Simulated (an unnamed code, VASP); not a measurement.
# K2MnS2 in two plane-wave programs, part 2 of 2

Aim: how closely do two programs agree when they are given the same cell, functional and k mesh? The cell is taken from a series of VASP runs on this material, whose earlier steps may have relaxed, scaled or displaced it; both programs get it as it stands. Other levels of theory on this material are compared in a session of their own.

VASP 6.6.1 and the unnamed code.

So far. Step 2 (VASP: single point, PBEsol, DFT+U): The run ends at a pressure of -1.93 GPa, with forces up to 0.40 eV/Å.

### Step 3. The unnamed code: single point, PBEsol, DFT+U

Level of this step: the unnamed code beside VASP: Kohn-Sham DFT, plane waves, PBEsol, DFT+U (unnamed code).

The unnamed code runs on its default PAW (the set named soft_2) files.

The same cell, functional, mesh and smearing now go to the unnamed code, which takes its cutoff from its data sets.

File input.yaml:

```yaml
crystal:
  lattice:
    - [-3.466, 6.318, 3.0895]
    - [3.466, -6.318, 3.0895]
    - [3.466, 6.318, -3.0895]
  atoms:
    - { symbol: Mn, position: [0.75, 0.75, 0.0], spin: 4.0 }
    - { symbol: Mn, position: [0.25, 0.25, 0.0], spin: -4.0 }
    - { symbol: K, position: [0.6478, 0.155, 0.8028] }
    - { symbol: K, position: [0.3522, 0.845, 0.1972] }
    - { symbol: K, position: [0.8522, 0.655, 0.5072] }
    - { symbol: K, position: [0.1478, 0.345, 0.4928] }
    - { symbol: S, position: [0.3965, 0.3047, 0.7012] }
    - { symbol: S, position: [0.6035, 0.6953, 0.2988] }
    - { symbol: S, position: [0.1035, 0.8047, 0.9082] }
    - { symbol: S, position: [0.8965, 0.1953, 0.0918] }
hamiltonian:
  xc: pbesol
  pseudopotentials: { kind: paw }
  hubbard: { sites: [{ species: Mn, l: d, u_eff: 1.0 }] }
magnetization:
  spin_polarized: true
kpoints:
  mp_grid: { grid: [6, 6, 6] }
scf:
  occupations: { method: methfessel_paxton, width: 0.15 }
  n_extra_bands: 12
output:
  forces: true
  stress: true
  eigenvalues: true
```

Launch:

```sh
$ dft run input.yaml --threads 4 --pin off --max-ram 9216MiB --backend cpu --events-out ev --progress --plain --runs-dir out
```

Numbers of over 12 decimals in the logs are rounded to 6 here.

Log:

```text
Mn: projections on atomic orbitals take those of the free atom [Ne] 3s2 3p6 3d5 4s2, of charge +0.00 (hamiltonian.pseudopotentials.projection_atoms); the dataset's partial waves leave at most 9.0e-7 of an orbital's norm unspanned inside its sphere
K: projections on atomic orbitals take those of the free atom [Ne] 3s2 3p6 4s1, of charge +0.00 (hamiltonian.pseudopotentials.projection_atoms); the dataset's partial waves leave at most 2.3e-7 of an orbital's norm unspanned inside its sphere
S: projections on atomic orbitals take those of the free atom [Ne] 3s2 3p4, of charge +0.00 (hamiltonian.pseudopotentials.projection_atoms); the dataset's partial waves leave at most 1.6e-7 of an orbital's norm unspanned inside its sphere
scf.n_extra_bands = 12 over 45 filled bands (N_el = 90.0): the run solves 57 bands
Engine: dft, aarch64-unknown-linux-gnu
Pseudopotentials: kind: paw
Pseudopotential: Mn, paw, valence charge 15, recommended cutoff 420 eV (normal), Mn.paw
Pseudopotential: K, paw, valence charge 9, recommended cutoff 420 eV (normal), K.paw
Pseudopotential: S, paw, valence charge 6, recommended cutoff 420 eV (normal), S.paw
Functional definition: PBEsol
  exchange = pbesol_x
  correlation = pbesol_c
Crystal: 10 atoms, lattice volume = 270.618 Å³
Basis set: ecut = 420 eV, 5325 PW (Γ), exchange–correlation on 108×108×108 points (8 copies of the dense FFT grid, shifted against one another)
Bands: 57, of which v1, the nominal top of the filled ones, is band 45 counted from 1 (44 counted from 0)
Symmetry: 4 space group operations
Space group: I222 (ITA 23), of the structure as read, at distance tolerance 6.5e-5 Å
Magnetic group: BNS 72.545 (UNI 643), of the structure as read, at distance tolerance 6.5e-5 Å
k-points: 46 of 216 (time reversal used)
Non-local potential: Mn, projectors of the file, l = 0: 3, l = 1: 2, l = 2: 3, l = 3: 1
Non-local potential: K, projectors of the file, l = 0: 3, l = 1: 2, l = 2: 2
Non-local potential: S, projectors of the file, l = 0: 2, l = 1: 2, l = 2: 2
PAW form: soft (Blöchl's): semilocal exchange-correlation on the pseudo side does not see the compensation charge
PAW frozen core: Mn, regenerated for the run's functional, and the local potential with it (the file was generated under x = pbe(κ = 0.804, μ = 0.219515), c = pbe(β = 0.066725))
PAW frozen core: K, regenerated for the run's functional, and the local potential with it (the file was generated under x = pbe(κ = 0.804, μ = 0.219515), c = pbe(β = 0.066725))
PAW frozen core: S, regenerated for the run's functional, and the local potential with it (the file was generated under x = pbe(κ = 0.804, μ = 0.219515), c = pbe(β = 0.066725))
PAW one-centre angular grid: Mn, 590 points (default); XC on 64 Gauss nodes
PAW one-centre angular grid: K, 110 points (default); XC on 64 Gauss nodes
PAW one-centre angular grid: S, 110 points (default); XC on 64 Gauss nodes
Initial density: superposition of atomic densities (chi_scale 0.1, normalization cell, long waves kept (reshape's long-wave potential 0.04 eV rms))
Starting moments: Σ|m| = 8 μB on 2 of 10 sites
Starting magnetic order: antiferromagnet; an inversion exchanges its spin sublattices: spin-degenerate at every k-point
Initial wavefunctions: pseudopotential atomic-orbital guess
Functional: x = pbesol(κ = 0.804, μ = 0.123457), c = pbesol(β = 0.046)
SCF iter   1: F=—  HF=-17351.215180 eV  |F-HF|=—  |Δ(HF+E_count)|=         —  Δρ=2.26e-2 (↑2.26e-2 ↓2.26e-2)  dr2=3.46e0  dr2_m=5.13e-1  M=0.000 μB ∫|m|=8.727 μB  β_m=1.00  ethr=3.10e-3  ⟨swp⟩=7.6  Hψ=20824  notcnv=0
preconditioner: auto → Resta (q_TF=auto, 2.271 Å⁻¹)  ε∞=3.8  [insulator: Δε(μ)=1.915 eV  Ē_g=10.995 eV  σ=0.150 eV  W_gap=1.00  n_scr=52 (ndim 8)  ℏωp=18.3 eV  f_vac=0.000  D(μ)=0.00/eV (n_scr^D=0)  ε∞_Penn≈3.8]
spin=Collinear: Resta preconditioning applied to the charge; magnetization (m = ρ↑ − ρ↓) channel mixes plain (no charge-response kernel on spin).
SCF iter   2: F=—  HF=-17350.642118 eV  |F-HF|=—  |Δ(HF+E_count)|=   5.73e-1  Δρ=8.92e-3 (↑8.92e-3 ↓8.92e-3)  dr2=1.13e0  dr2_m=2.61e-2  M=0.000 μB ∫|m|=9.033 μB  β_m=1.00  ethr=3.10e-3  ⟨swp⟩=3.9  Hψ=10518  notcnv=0  defer=608
SCF iter   3: F=—  HF=-17350.443953 eV  |F-HF|=—  |Δ(HF+E_count)|=   1.98e-1  Δρ=4.97e-3 (↑4.97e-3 ↓4.97e-3)  dr2=3.80e-1  dr2_m=1.06e-3  M=0.000 μB ∫|m|=9.086 μB  β_m=1.00  ethr=1.26e-3  ⟨swp⟩=3.0  Hψ=8536  notcnv=0  defer=608
SCF iter   4: F=—  HF=-17350.409704 eV  |F-HF|=—  |Δ(HF+E_count)|=   3.42e-2  Δρ=2.34e-3 (↑2.34e-3 ↓2.34e-3)  dr2=6.06e-2  dr2_m=2.35e-4  M=0.000 μB ∫|m|=9.106 μB  β_m=1.00  ethr=4.23e-4  ⟨swp⟩=2.0  Hψ=8516  notcnv=0  defer=608
SCF iter   5: F=—  HF=-17350.447061 eV  |F-HF|=—  |Δ(HF+E_count)|=   3.74e-2  Δρ=9.02e-4 (↑9.02e-4 ↓9.01e-4)  dr2=7.56e-3  dr2_m=6.60e-5  M=0.000 μB ∫|m|=9.130 μB  β_m=1.00  ethr=6.73e-5  ⟨swp⟩=2.0  Hψ=6594  notcnv=0  defer=608
SCF iter   6: F=—  HF=-17350.460618 eV  |F-HF|=—  |Δ(HF+E_count)|=   1.36e-2  Δρ=4.41e-4 (↑4.41e-4 ↓4.41e-4)  dr2=1.41e-3  dr2_m=1.40e-4  M=0.000 μB ∫|m|=9.135 μB  β_m=1.00  ethr=8.40e-6  ⟨swp⟩=2.0  Hψ=6200  notcnv=0  defer=608
SCF iter   7: F=—  HF=-17350.467410 eV  |F-HF|=—  |Δ(HF+E_count)|=   6.79e-3  Δρ=2.83e-4 (↑2.82e-4 ↓2.83e-4)  dr2=4.71e-4  dr2_m=8.84e-5  M=0.000 μB ∫|m|=9.139 μB  β_m=1.00  ethr=1.56e-6  ⟨swp⟩=2.0  Hψ=8592  notcnv=0  defer=608
SCF iter   8: F=—  HF=-17350.470324 eV  |F-HF|=—  |Δ(HF+E_count)|=   2.91e-3  Δρ=1.57e-4 (↑1.57e-4 ↓1.55e-4)  dr2=1.85e-4  dr2_m=3.01e-5  M=0.000 μB ∫|m|=9.145 μB  β_m=0.30  ethr=5.23e-7  ⟨swp⟩=2.0  Hψ=8684  notcnv=0  defer=608
Mixer restart at iter 8: flushing history
spin-set hold released at iteration 8 (site moments contracting): the magnetisation degrees of freedom join the quasi-Newton model from the next iteration; the mixer history was flushed
SCF iter   9: F=—  HF=-17350.471922 eV  |F-HF|=—  |Δ(HF+E_count)|=   1.60e-3  Δρ=1.68e-4 (↑1.67e-4 ↓1.68e-4)  dr2=4.03e-5  dr2_m=5.94e-5  M=0.000 μB ∫|m|=9.147 μB  β_m=0.65  ethr=2.06e-7  ⟨swp⟩=2.0  Hψ=8776  notcnv=0  defer=608
SCF iter  10: F=—  HF=-17350.473848 eV  |F-HF|=—  |Δ(HF+E_count)|=         —  Δρ=3.05e-4 (↑3.05e-4 ↓3.05e-4)  dr2=1.03e-3  dr2_m=8.94e-6  M=0.000 μB ∫|m|=9.158 μB  β_m=0.65  ethr=4.48e-8  ⟨swp⟩=2.4  Hψ=9442  notcnv=0  defer=608
Mixer restart at iter 10: flushing history
iteration 10: the input's own smearing fills from here on; a Gaussian of 0.15 eV has filled iterations ahead of it
SCF iter  11: F=—  HF=-17350.473921 eV  |F-HF|=—  |Δ(HF+E_count)|=   7.25e-5  S|Δr|=    0.00e0  Δρ=3.72e-4 (↑3.66e-4 ↓3.72e-4)  dr2=1.34e-3  dr2_m=3.10e-5  M=0.000 μB ∫|m|=9.151 μB  β_m=0.41  ethr=4.48e-8  ⟨swp⟩=3.0  Hψ=10368  notcnv=0  defer=608
SCF iter  12: F=—  HF=-17350.473657 eV  |F-HF|=—  |Δ(HF+E_count)|=   2.63e-4  S|Δr|=    0.00e0  Δρ=7.05e-5 (↑6.98e-5 ↓7.05e-5)  dr2=2.38e-5  dr2_m=6.13e-6  M=0.000 μB ∫|m|=9.154 μB  β_m=0.74  ethr=4.48e-8  ⟨swp⟩=2.9  Hψ=9657  notcnv=0  defer=608
SCF iter  13: F=—  HF=-17350.473654 eV  |F-HF|=—  |Δ(HF+E_count)|=   3.27e-6  S|Δr|=    0.00e0  Δρ=5.73e-6 (↑5.73e-6 ↓4.52e-6)  dr2=2.89e-7  dr2_m=5.12e-9  M=0.000 μB ∫|m|=9.155 μB  β_m=0.59  ethr=2.65e-8  ⟨swp⟩=2.0  Hψ=8375  notcnv=0  defer=608
SCF iter  14: F=—  HF=-17350.473654 eV  |F-HF|=—  |Δ(HF+E_count)|=   3.80e-8  S|Δr|=    0.00e0  Δρ=5.61e-6 (↑4.75e-6 ↓5.61e-6)  dr2=2.99e-7  dr2_m=3.86e-9  M=0.000 μB ∫|m|=9.155 μB  β_m=0.59  ethr=1.11e-10  ⟨swp⟩=12.7  Hψ=27207  notcnv=0
iter 15 met the thresholds in force, and the SCF goes on: an eigenvalue changes by 0.07 meV, over its tolerance of 0.06 meV (output.eigenvalues, Limitations)
SCF iter  15: F=-17350.473654 eV  HF=-17350.473654 eV  |F-HF|=1.81e-8  |Δ(HF+E_count)|=   3.45e-8  S|Δr|=    0.00e0  Δρ=9.97e-7 (↑9.97e-7 ↓7.04e-7)  dr2=8.91e-9  dr2_m=5.89e-10  M=0.000 μB ∫|m|=9.155 μB  β_m=0.79  ethr=1.11e-10  ⟨swp⟩=2.1  Hψ=15828  notcnv=0
SCF iter  16: F=-17350.473654 eV  HF=-17350.473654 eV  |F-HF|=1.29e-9  |Δ(HF+E_count)|=   2.07e-8  S|Δr|=    0.00e0  Δρ=3.34e-7 (↑3.34e-7 ↓3.03e-7)  dr2=9.99e-10  dr2_m=1.14e-10  M=0.000 μB ∫|m|=9.155 μB  ethr=9.90e-12  ⟨swp⟩=1.2  Hψ=13628  notcnv=0
SCF 1 converged in 16 iterations: F = -17350.473654 eV  dr2 = 9.99e-10
  greatest PAW one-centre occupation: 1.003 electrons in one spin orbital (limit 2), on the Mn atom at site 1 (counted from 0), in its partial waves of l = 1
this state was not tested for a lower state beside it, because cold or Methfessel-Paxton smearing, or corrected tetrahedra, fill the levels in a way that the test cannot read (fill_not_monotonic; see scf.lower_state_search)
SCF converged after 16 iterations
an eigenvalue changed by more than its tolerance at an iteration that met the thresholds in force, so the SCF went on 1 time: the last check found none over its tolerance
Magnetization: 0.0000 μB (45.0000 up, 45.0000 down)
Absolute magnetization: 9.1564 μB (∫|ρ↑−ρ↓|, with the PAW one-centre terms)
Spin contamination: 4.7694 ħ² per cell (⟨S²⟩ above its minimum at these occupations)
Per-site moments (μB) at R_I (Å): [(3.982260, 1.004460), (-3.982260, 1.004460), (-1.1217048345368122e-9, 1.301423), (-1.1217057603532251e-9, 1.301423), (-1.1217046913755637e-9, 1.301423), (-1.121705052604054e-9, 1.301423), (3.300345271616706e-8, 1.004460), (3.300345252220828e-8, 1.004460), (3.300345329471646e-8, 1.004460), (3.300345242148713e-8, 1.004460)]
Free energy (F): -17350.473654 eV
Harris-Foulkes:  -17350.473654 eV  (|F-HF|=1.29e-9)
Internal energy: -17350.473654 eV  (E = F + TS)
E sigma→0 (E₀):  -17350.473654 eV
Fermi energy:    5.743344 eV
Step filling:    the computed levels leave a gap of 2.2350 eV = 14.9 smearing widths at the electron count; against every level under it full and every level over it empty, smearing changes F+E_penalty+E_count by +7.32e-25 meV and its σ→0 estimate by -2.00e-23 meV
--- Per-component energies (eV) ---
  E_band       = -1166.771164
  E_kinetic    = 2041.563397
  E_local      = -9523.193864  (includes V_loc(G=0)·N_el)
  E_nonlocal   = 671.208831
  E_hartree    = 3842.506821
  E_xc         = -1140.233865
  E_vxc        = -1289.126090  (∫ρ·V_xc dr)
  E_hubbard    = 0.610250  (on-site DFT+U / exact-exchange correction)
  E_vhub       = -4.266561  (the Hubbard potential's part of the band-sum identity)
  E_paw        = -7935.083389  (= ΣΔE_a)
  E_vpaw       = -747.968637  (= ΣTr[D̂ρ^β])
  E_aug_tail   = -0.000027  (compensation charges beyond the density's cutoff)
  E_ewald      = -5308.870446
  E_core_change = 1.018638  (= ΣΔE_core)
  E_smearing   = 0.000000  (= −TS)
  E_closure    = 0.000000  (closes the sum)
  Σ components = -17350.473654   (vs F -17350.473654, Δ=0.00e0)
--- Forces (eV/Å), atoms counted from 1 ---
  atom   1  Mn     0.00000000     0.00000000    -0.00000000
  atom   2  Mn    -0.00000000     0.00000000     0.00000000
  atom   3  K      0.04951888    -0.04846509     0.00000019
  atom   4  K     -0.04951888     0.04846509     0.00000019
  atom   5  K      0.04951888     0.04846509    -0.00000019
  atom   6  K     -0.04951888    -0.04846509    -0.00000019
  atom   7  S      0.27337135     0.28978812    -0.00000005
  atom   8  S     -0.27337135    -0.28978812    -0.00000005
  atom   9  S      0.27337135    -0.28978812     0.00000005
  atom  10  S     -0.27337135     0.28978812     0.00000005
  max |Σ_I F_I| component: 0.00e0 eV/Å
--- Stress (GPa, compression-positive) ---
       -1.501679       0.000000       0.000000
        0.000000      -1.548380      -0.000000
        0.000000      -0.000000      -2.498448
  P = ⅓ Tr σ = -1.8495 GPa (-18.495 kbar)
--- Band table (eV; the first three rows and the last of 92) ---
  k-point 0 ↑: bands = [... 41 lower, 3.6811, 4.1639, 4.4201, 4.5130, 6.8518, 7.3193, 7.4608, 7.4745, ... 8 higher]
  k-point 1 ↑: bands = [... 41 lower, 3.7311, 4.1537, 4.3361, 4.4833, 7.0701, 7.3361, 7.4536, 7.4957, ... 8 higher]
  k-point 2 ↑: bands = [... 41 lower, 3.8158, 4.1349, 4.2065, 4.4365, 7.2945, 7.3505, 7.4442, 7.4763, ... 8 higher]
  k-point 45 ↓: bands = [... 41 lower, 3.9291, 4.0813, 4.2441, 4.3932, 7.1756, 7.3334, 7.3387, 7.4718, ... 8 higher]
Occupation matrices written to <dir>
```

It took 83 s on 4 threads of Arm Neoverse V1, shared host; peak memory 1.6 GiB.

The run ends at a pressure of -1.85 GPa, with forces up to 0.40 eV/Å.

### Step 4. Comparison

Known differences besides the potentials themselves: U acts on the PAW sphere in VASP and on atomic orbitals in the unnamed code, so only states and trends compare; the data sets hold 90 valence electrons in the unnamed code (default PAW (the set named soft_2) files) and 86 in VASP; the cutoff is 420 eV in the unnamed code and 400 eV in VASP; the unnamed code makes its cores anew for this functional, VASP keeps those of its PBE data sets; site moments are counted in spheres of each program's own size. Total energies have different zeros and are not compared.

The two programs side by side:

| quantity | unnamed code | VASP | difference |
| --- | --- | --- | --- |
| pressure (GPa) | -1.85 | -1.93 | +0.08 |
| gap on the k mesh (eV) | 2.235 | 2.205 | +0.030 |
| moment on Mn1 (μB) | 3.98 | 4.14 | -0.16 |
| moment on Mn2 (μB) | -3.98 | -4.14 | +0.16 |

Forces (eV/Å; atoms numbered as in POSCAR):

| atom | unnamed code x, y, z | VASP x, y, z |
| --- | --- | --- |
| Mn1 | 0.000, 0.000, 0.000 | 0.000, 0.000, 0.000 |
| Mn2 | 0.000, 0.000, 0.000 | 0.000, 0.000, 0.000 |
| K3 | 0.050, -0.048, 0.000 | 0.050, -0.048, 0.000 |
| K4 | -0.050, 0.048, 0.000 | -0.050, 0.048, 0.000 |
| K5 | 0.050, 0.048, 0.000 | 0.050, 0.048, 0.000 |
| K6 | -0.050, -0.048, 0.000 | -0.050, -0.048, 0.000 |
| S7 | 0.273, 0.290, 0.000 | 0.265, 0.296, 0.000 |
| S8 | -0.273, -0.290, 0.000 | -0.265, -0.296, 0.000 |
| S9 | 0.273, -0.290, 0.000 | 0.265, -0.296, 0.000 |
| S10 | -0.273, 0.290, 0.000 | -0.265, 0.296, 0.000 |

The forces differ by 4.0 meV/Å r.m.s., which is 2.7 % of the r.m.s. force of 0.15 eV/Å (both taken over all components). A gap on the mesh is an upper bound, since the band edges may lie between its points.

### Step 5. Results

```
r.m.s. force difference (single point, PBEsol, DFT+U) : 4.0 meV/Å
```

**Reading.** The r.m.s. force difference is 4.0 meV/Å (single point, PBEsol, DFT+U). 7 further runs of this series are not shown here. How closely two codes agree says nothing of how well the functional describes the real material.

[Lines on the potential files, build, host, timing and source positions are cut from VASP's logs without a mark.]

[Logs are printed without paths, hosts, clocks, repeated set-up lines and the standing remarks that a program may print on its own settings, such as how far it seeks lower states.]

[Hosts, paths, dates, database ids (printed as entryN), source tags and the programs' standing remarks are cut or masked in the printed files.]
